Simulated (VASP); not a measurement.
# In₅As₅N: adsorption on a surface

In₅As₅N, slab, 11 atoms in the cell. RPBE with D3; PAW potentials In_d, As, N (PBE set).

Crystal: InAs, F-43m; Vacuum (Å): 16; k-point spacing in the plane (1/Å): 0.3; Face: (1 1 0); Atomic planes: 5; Dipole correction: yes; Starting cell: bulk cell relaxed first with the same functional; Adsorbate: N; Site: bridge; Surface cell: 1, 1; Vacuum around the gas molecule (Å): 13.

## Input

INCAR.step1:
```
SYSTEM = In5As5N
PREC = Accurate
ENCUT = 725
EDIFF = 1E-6
ISMEAR = 0
SIGMA = 0.01
LREAL = .False.
LASPH = .True.
ALGO = Normal
NELM = 120
LWAVE = .False.
LCHARG = .False.
GGA = RP
IVDW = 11
IBRION = 2
NSW = 40
EDIFFG = -0.01
ISYM = 0
```

INCAR.step2:
```
SYSTEM = In5As5N
PREC = Accurate
ENCUT = 725
EDIFF = 1E-6
ISMEAR = 0
SIGMA = 0.02
LREAL = Auto
LASPH = .True.
ALGO = Normal
NELM = 120
LWAVE = .False.
LCHARG = .False.
GGA = RP
IVDW = 11
KPAR = 4
LVHAR = .True.
LVACPOTAV = .True.
LDIPOL = .True.
IDIPOL = 3
DIPOL = 0.5 0.5 0.5
AMIN = 0.01
```

INCAR.step3, as INCAR.step2 but for:
```
+ ISPIN = 2
+ MAGMOM = 0 0 0 0 0 0 0 0 0 0 1
```

KPOINTS.step1:
```
Automatic mesh
0
Gamma
  1 1 1
  0 0 0
```

KPOINTS.step2:
```
Automatic mesh
0
Gamma
  5 4 1
  0 0 0
```

POSCAR.step1:
```
N
1.0
   14.1100000000      0.0000000000      0.0000000000
    0.0000000000     14.4100000000      0.0000000000
    0.0000000000      0.0000000000     14.7100000000
N
2
Direct
    0.5000000000      0.5000000000      0.4622705642
    0.5000000000      0.5000000000      0.5377294358
```

POSCAR.step2:
```
InAs
1.0
    4.3551536323      0.0000000000      0.0000000000
    0.0000000000      6.1591173331      0.0000000000
    0.0000000000      0.0000000000     24.7103072629
In As
5 5
Direct
    0.2500000000      0.2500000000      0.3237515388
    0.7500000000      0.7500000000      0.4118757694
    0.2500000000      0.2500000000      0.5000000000
    0.7500000000      0.7500000000      0.5881242306
    0.2500000000      0.2500000000      0.6762484612
    0.7500000000      0.0000000000      0.3237515388
    0.2500000000      0.5000000000      0.4118757694
    0.7500000000      0.0000000000      0.5000000000
    0.2500000000      0.5000000000      0.5881242306
    0.7500000000      0.0000000000      0.6762484612
```

POSCAR.step3:
```
In5As5N
1.0
    4.3551536323      0.0000000000      0.0000000000
    0.0000000000      6.1591173331      0.0000000000
    0.0000000000      0.0000000000     26.1670290095
In As N
5 5 1
Direct
    0.2500000000      0.2500000000      0.3057282505
    0.7500000000      0.7500000000      0.3889465943
    0.2500000000      0.2500000000      0.4721649381
    0.7500000000      0.7500000000      0.5553832818
    0.2500000000      0.2500000000      0.6386016256
    0.7500000000      0.0000000000      0.3057282505
    0.2500000000      0.5000000000      0.3889465943
    0.7500000000      0.0000000000      0.4721649381
    0.2500000000      0.5000000000      0.5553832818
    0.7500000000      0.0000000000      0.6386016256
    0.5000000000      0.1250000000      0.6942717495
```

Commands (each step's output is kept before the next begins):
```
cat potpaw_PBE.64/N/POTCAR > POTCAR
cp INCAR.step1 INCAR
cp KPOINTS.step1 KPOINTS
cp POSCAR.step1 POSCAR
mpirun -np 4 vasp_gam > vasp.out
cat potpaw_PBE.64/In_d/POTCAR potpaw_PBE.64/As/POTCAR > POTCAR
rm WAVECAR CHG
cp INCAR.step2 INCAR
cp KPOINTS.step2 KPOINTS
cp POSCAR.step2 POSCAR
mpirun -np 4 vasp_std > vasp.out
cat potpaw_PBE.64/In_d/POTCAR potpaw_PBE.64/As/POTCAR potpaw_PBE.64/N/POTCAR > POTCAR
rm WAVECAR CHG
cp INCAR.step3 INCAR
cp POSCAR.step3 POSCAR
mpirun -np 4 vasp_std > vasp.out
```

## Result

- Adsorption energy (eV per adsorbate): 3.14
- Height over the top plane (Å): 1.46
- Shortest bond to the surface (Å): 1.97
- Moved sideways (Å): 0.00

Limits: N on the (110) face, one per 1×1 surface cell, energies counted from the clean slab and half an N₂ molecule; the atoms keep their starting positions, so the number serves for convergence, not as the relaxed result.

VASP 6.6.1 took 1480 s on 4 cores (AMD EPYC 9R14 (Zen 4)), a shared host.
